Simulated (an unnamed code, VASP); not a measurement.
# Cross-check of CO2 between VASP and the unnamed code, part 2 of 2

One calculation is typed for both programs; each brings its own data sets. How far apart do they land? The cell is taken from a series of runs on this material, whose earlier steps may have relaxed, scaled, displaced or heated it; both programs get it as it stands.

VASP 6.6.1 and the unnamed code.

So far: Set-up; the unnamed code: zone-centre phonons, RPBE; VASP: zone-centre phonons, RPBE.

### 3. VASP: zone-centre phonons, RPBE (continued)

Level of this step: RPBE; plane waves and PAW (C, O) (VASP).

Numbers of over 12 decimals in the logs are rounded to 6 here.

From OUTCAR (step 3):

```text
ion  position               nearest neighbor table
   1  0.750  0.250  0.500-   5 1.41   4 1.41   3 1.41   6 1.41
   2  0.000  0.000  0.000-   4 1.41   3 1.41   5 1.41   6 1.41
   3  0.716  0.125  0.091-   1 1.41   2 1.41
   4  0.034  0.625  0.909-   2 1.41   1 1.41
   5  0.375  0.284  0.409-   1 1.41   2 1.41
   6  0.875  0.966  0.591-   1 1.41   2 1.41

  LATTYP: Found a body centered tetragonal cell.
 ALAT       =     4.0383396030
 C/A-ratio  =     1.4947653932

 Subroutine GETGRP returns: Found  8 space group operations
 (whereof  4 operations were pure point group operations)

The static configuration has the point symmetry S_4 .
 The point group associated with its full space group is D_2d.

 Found     59 irreducible k-points:

   k-points           NKPTS =     59   k-points in BZ     NKDIM =     59   number of bands    NBANDS=     22

   dimension x,y,z NGX =    36 NGY =   36 NGZ =   36
   dimension x,y,z NGXF=    72 NGYF=   72 NGZF=   72

   ENCUT  =  600.0 eV  44.10 Ry    6.64 a.u.   8.30  8.30  8.30*2*pi/ulx,y,z

   NELECT =      32.0000    total number of electrons

 k-points in reciprocal lattice and weights: Automatic mesh
   0.00000000  0.00000000  0.00000000       0.002
   0.12500000  0.00000000  0.00000000       0.016
   0.25000000  0.00000000  0.00000000       0.016
   0.37500000  0.00000000  0.00000000       0.016
   0.50000000  0.00000000  0.00000000       0.008
   0.12500000  0.12500000  0.00000000       0.016
   0.25000000  0.12500000  0.00000000       0.031
   0.37500000  0.12500000  0.00000000       0.031
   0.50000000  0.12500000 -0.00000000       0.031
[...]
-0.37500000 -0.37500000  0.37500000       0.004
   0.50000000  0.50000000  0.50000000       0.002

 average (electrostatic) potential at core
       1 -55.8113       2 -55.8113       3 -73.0938       4 -73.0938       5 -73.0938
       6 -73.0938

 Eigenvectors and eigenvalues of the dynamical matrix
 ----------------------------------------------------

   1 f  =   31.323692 THz   196.812559 2PiTHz 1044.845884 cm-1   129.544321 meV
             X         Y         Z           dx          dy          dz
      0.000000  2.019170  1.509093    -0.000000    0.000000   -0.707103
      0.000000  0.000000  0.000000    -0.000000   -0.000000    0.707103
     -1.009585  1.377835  2.263639    -0.000000    0.001552    0.000000
      3.028755  0.641335 -0.754546     0.000000   -0.001552   -0.000000
      0.641335  1.009585  0.754546     0.001552   -0.000000   -0.000000
      1.377835  1.009585  3.772731    -0.001552    0.000000   -0.000000

   2 f  =   30.835612 THz   193.745861 2PiTHz 1028.565286 cm-1   127.525785 meV
             X         Y         Z           dx          dy          dz
      0.000000  2.019170  1.509093     0.000000    0.000000   -0.000000
      0.000000  0.000000  0.000000    -0.000000   -0.000000    0.000000
     -1.009585  1.377835  2.263639     0.382720   -0.000000   -0.321753
      3.028755  0.641335 -0.754546    -0.382720   -0.000000   -0.321753
      0.641335  1.009585  0.754546     0.000000    0.382720    0.321753
      1.377835  1.009585  3.772731     0.000000   -0.382720    0.321753

   3 f  =   30.024003 THz   188.646372 2PiTHz 1001.492927 cm-1   124.169242 meV
             X         Y         Z           dx          dy          dz
      0.000000  2.019170  1.509093     0.178799   -0.628432   -0.000000
      0.000000  0.000000  0.000000     0.487905    0.434563    0.000000
     -1.009585  1.377835  2.263639    -0.033387    0.074266   -0.032603
      3.028755  0.641335 -0.754546    -0.033387    0.074266    0.032603
      0.641335  1.009585  0.754546    -0.255396    0.009708   -0.009481
      1.377835  1.009585  3.772731    -0.255396    0.009708    0.009481

   4 f  =   30.024003 THz   188.646372 2PiTHz 1001.492927 cm-1   124.169242 meV
             X         Y         Z           dx          dy          dz
      0.000000  2.019170  1.509093     0.628432    0.178799   -0.000000
      0.000000  0.000000  0.000000    -0.434563    0.487905    0.000000
     -1.009585  1.377835  2.263639    -0.009708   -0.255396   -0.009481
      3.028755  0.641335 -0.754546    -0.009708   -0.255396    0.009481
      0.641335  1.009585  0.754546    -0.074266   -0.033387    0.032603
      1.377835  1.009585  3.772731    -0.074266   -0.033387   -0.032603

   5 f  =   24.951553 THz   156.775230 2PiTHz  832.294213 cm-1   103.191284 meV
             X         Y         Z           dx          dy          dz
      0.000000  2.019170  1.509093     0.105487    0.257048   -0.000000
      0.000000  0.000000  0.000000     0.089006   -0.263209   -0.000000
     -1.009585  1.377835  2.263639     0.322577    0.012882   -0.391083
      3.028755  0.641335 -0.754546     0.322577    0.012882    0.391083
      0.641335  1.009585  0.754546    -0.406661   -0.010219   -0.012389
      1.377835  1.009585  3.772731    -0.406661   -0.010219    0.012389

   6 f  =   24.951553 THz   156.775230 2PiTHz  832.294213 cm-1   103.191284 meV
             X         Y         Z           dx          dy          dz
      0.000000  2.019170  1.509093     0.257048   -0.105487    0.000000
      0.000000  0.000000  0.000000    -0.263209   -0.089006    0.000000
     -1.009585  1.377835  2.263639    -0.010219    0.406661    0.012389
      3.028755  0.641335 -0.754546    -0.010219    0.406661   -0.012389
      0.641335  1.009585  0.754546     0.012882   -0.322577   -0.391083
      1.377835  1.009585  3.772731     0.012882   -0.322577    0.391083

   7 f  =   24.553136 THz   154.271900 2PiTHz  819.004444 cm-1   101.543564 meV
             X         Y         Z           dx          dy          dz
      0.000000  2.019170  1.509093    -0.000000   -0.000000    0.338054
      0.000000  0.000000  0.000000     0.000000    0.000000    0.338054
     -1.009585  1.377835  2.263639     0.414002   -0.000000   -0.146498
      3.028755  0.641335 -0.754546    -0.414002   -0.000000   -0.146498
      0.641335  1.009585  0.754546    -0.000000   -0.414002   -0.146498
      1.377835  1.009585  3.772731     0.000000    0.414002   -0.146498

   8 f  =   23.127724 THz   145.315774 2PiTHz  771.457823 cm-1    95.648537 meV
             X         Y         Z           dx          dy          dz
      0.000000  2.019170  1.509093    -0.283947    0.521308   -0.000000
      0.000000  0.000000  0.000000     0.417233    0.422262   -0.000000
     -1.009585  1.377835  2.263639    -0.043839   -0.098365    0.027801
      3.028755  0.641335 -0.754546    -0.043839   -0.098365   -0.027801
      0.641335  1.009585  0.754546    -0.013895   -0.310346   -0.196810
      1.377835  1.009585  3.772731    -0.013895   -0.310346    0.196810

   9 f  =   23.127724 THz   145.315774 2PiTHz  771.457823 cm-1    95.648537 meV
             X         Y         Z           dx          dy          dz
      0.000000  2.019170  1.509093    -0.521308   -0.283947   -0.000000
      0.000000  0.000000  0.000000    -0.422262    0.417233   -0.000000
     -1.009585  1.377835  2.263639     0.310346   -0.013895   -0.196810
      3.028755  0.641335 -0.754546     0.310346   -0.013895    0.196810
      0.641335  1.009585  0.754546     0.098365   -0.043839   -0.027801
      1.377835  1.009585  3.772731     0.098365   -0.043839    0.027801

  10 f  =   22.422216 THz   140.882939 2PiTHz  747.924624 cm-1    92.730793 meV
             X         Y         Z           dx          dy          dz
      0.000000  2.019170  1.509093     0.000000   -0.000000    0.002195
      0.000000  0.000000  0.000000    -0.000000   -0.000000   -0.002195
     -1.009585  1.377835  2.263639     0.000000    0.499998   -0.000000
      3.028755  0.641335 -0.754546    -0.000000   -0.499998    0.000000
      0.641335  1.009585  0.754546     0.499998    0.000000    0.000000
      1.377835  1.009585  3.772731    -0.499998    0.000000   -0.000000

  11 f  =   19.248774 THz   120.943616 2PiTHz  642.069998 cm-1    79.606498 meV
             X         Y         Z           dx          dy          dz
      0.000000  2.019170  1.509093     0.000000   -0.000000   -0.499167
      0.000000  0.000000  0.000000    -0.000000   -0.000000   -0.499167
     -1.009585  1.377835  2.263639     0.280361   -0.000000    0.216365
      3.028755  0.641335 -0.754546    -0.280361    0.000000    0.216365
      0.641335  1.009585  0.754546     0.000000   -0.280361    0.216365
      1.377835  1.009585  3.772731    -0.000000    0.280361    0.216365

  12 f  =   17.821709 THz   111.977099 2PiTHz  594.468215 cm-1    73.704632 meV
             X         Y         Z           dx          dy          dz
      0.000000  2.019170  1.509093     0.000000   -0.000000    0.000000
      0.000000  0.000000  0.000000     0.000000   -0.000000    0.000000
     -1.009585  1.377835  2.263639    -0.000000   -0.500000   -0.000000
      3.028755  0.641335 -0.754546     0.000000    0.500000   -0.000000
      0.641335  1.009585  0.754546     0.500000    0.000000   -0.000000
      1.377835  1.009585  3.772731    -0.500000   -0.000000   -0.000000

  13 f  =   15.228557 THz    95.683845 2PiTHz  507.969981 cm-1    62.980223 meV
             X         Y         Z           dx          dy          dz
      0.000000  2.019170  1.509093    -0.000000   -0.000000    0.000000
      0.000000  0.000000  0.000000    -0.000000   -0.000000    0.000000
     -1.009585  1.377835  2.263639    -0.321753    0.000000   -0.382720
      3.028755  0.641335 -0.754546     0.321753   -0.000000   -0.382720
      0.641335  1.009585  0.754546     0.000000   -0.321753    0.382720
      1.377835  1.009585  3.772731    -0.000000    0.321753    0.382720
    [... 43 further lines ...]
      0.641335  1.009585  0.754546    -0.000000    0.000023    0.426291
      1.377835  1.009585  3.772731    -0.000000   -0.000023    0.426291

 ELASTIC MODULI CONTR FROM IONIC RELAXATION (kBar)
 Direction    XX          YY          ZZ          XY          YZ          ZX
 --------------------------------------------------------------------------------
 XX       -1839.4174   -981.4145   -711.4791     -0.0000      0.0000      0.0000
 YY        -981.4145  -1839.4174   -711.4791     -0.0000      0.0000      0.0000
 ZZ        -711.4791   -711.4791   -358.9030     -0.0000      0.0000      0.0000
 XY          -0.0000     -0.0000     -0.0000   -743.8461      0.0000      0.0000
 YZ           0.0000      0.0000      0.0000      0.0000   -949.9776     -0.0000
 ZX           0.0000      0.0000      0.0000      0.0000     -0.0000   -938.3345
 --------------------------------------------------------------------------------
```

### 4. Side by side

Known differences besides the potentials themselves: fixed occupations in the unnamed code, narrow Gaussian smearing in VASP; the cutoff is 420 eV in the unnamed code and 600 eV in VASP; the unnamed code makes its cores anew for this functional, VASP keeps those of its PBE data sets. Total energies have different zeros and are not compared.

Zone-centre modes by rising frequency (cm⁻¹; imaginary ones negative):

| program | modes |
| --- | --- |
| unnamed code | 0.0, 0.0, 0.0, 322.8, 322.8, 508.6, 598.4, 641.5, 743.4, 743.4, 750.9, 797.6, 834.6, 834.6, 998.0, 998.0, 1019.2, 1039.8 |
| VASP | -0.1, -0.1, -0.1, 320.5, 320.5, 508.0, 594.5, 642.1, 747.9, 771.5, 771.5, 819.0, 832.3, 832.3, 1001.5, 1001.5, 1028.6, 1044.8 |

The two lists differ in the order or number of single and degenerate modes, so they aren't paired one by one; the r.m.s. figure in the results sets the two lists side by side in order.

### 5. What came out

| Quantity | Value |
| --- | --- |
| r.m.s. difference of the optical zone-centre modes, each program's sorted by frequency (zone-centre phonons, RPBE) | 11 cm⁻¹ |

The r.m.s. difference of the optical zone-centre modes, each program's sorted by frequency is 11 cm⁻¹ (zone-centre phonons, RPBE). How closely two codes agree says nothing of how well the functional describes the real material.

Measured cost of the runs behind these results (DFPT phonons, RPBE, CO2, 6 atoms, k-mesh 8×8×8), on shared hosts:

| program | cutoff | hardware | wall time |
| --- | --- | --- | --- |
| VASP | 600 eV | 2 MPI ranks of Intel Xeon Platinum 8488C (Sapphire Rapids) | not given |
| unnamed code | 420 eV | 8 threads of Intel Xeon Platinum 8488C (Sapphire Rapids) | 17 s |

[Lines on the potential files, build, host, timing and source positions are cut from VASP's logs without a mark.]

[Logs are printed without paths, hosts, clocks, repeated set-up lines and the standing remarks that a program may print on its own settings, such as how far it seeks lower states.]

[Hosts, paths, dates, database ids (printed as entryN), source tags and the programs' standing remarks are cut or masked in the printed files.]

[VASP runs that did not converge can be left out without a line of their own.]
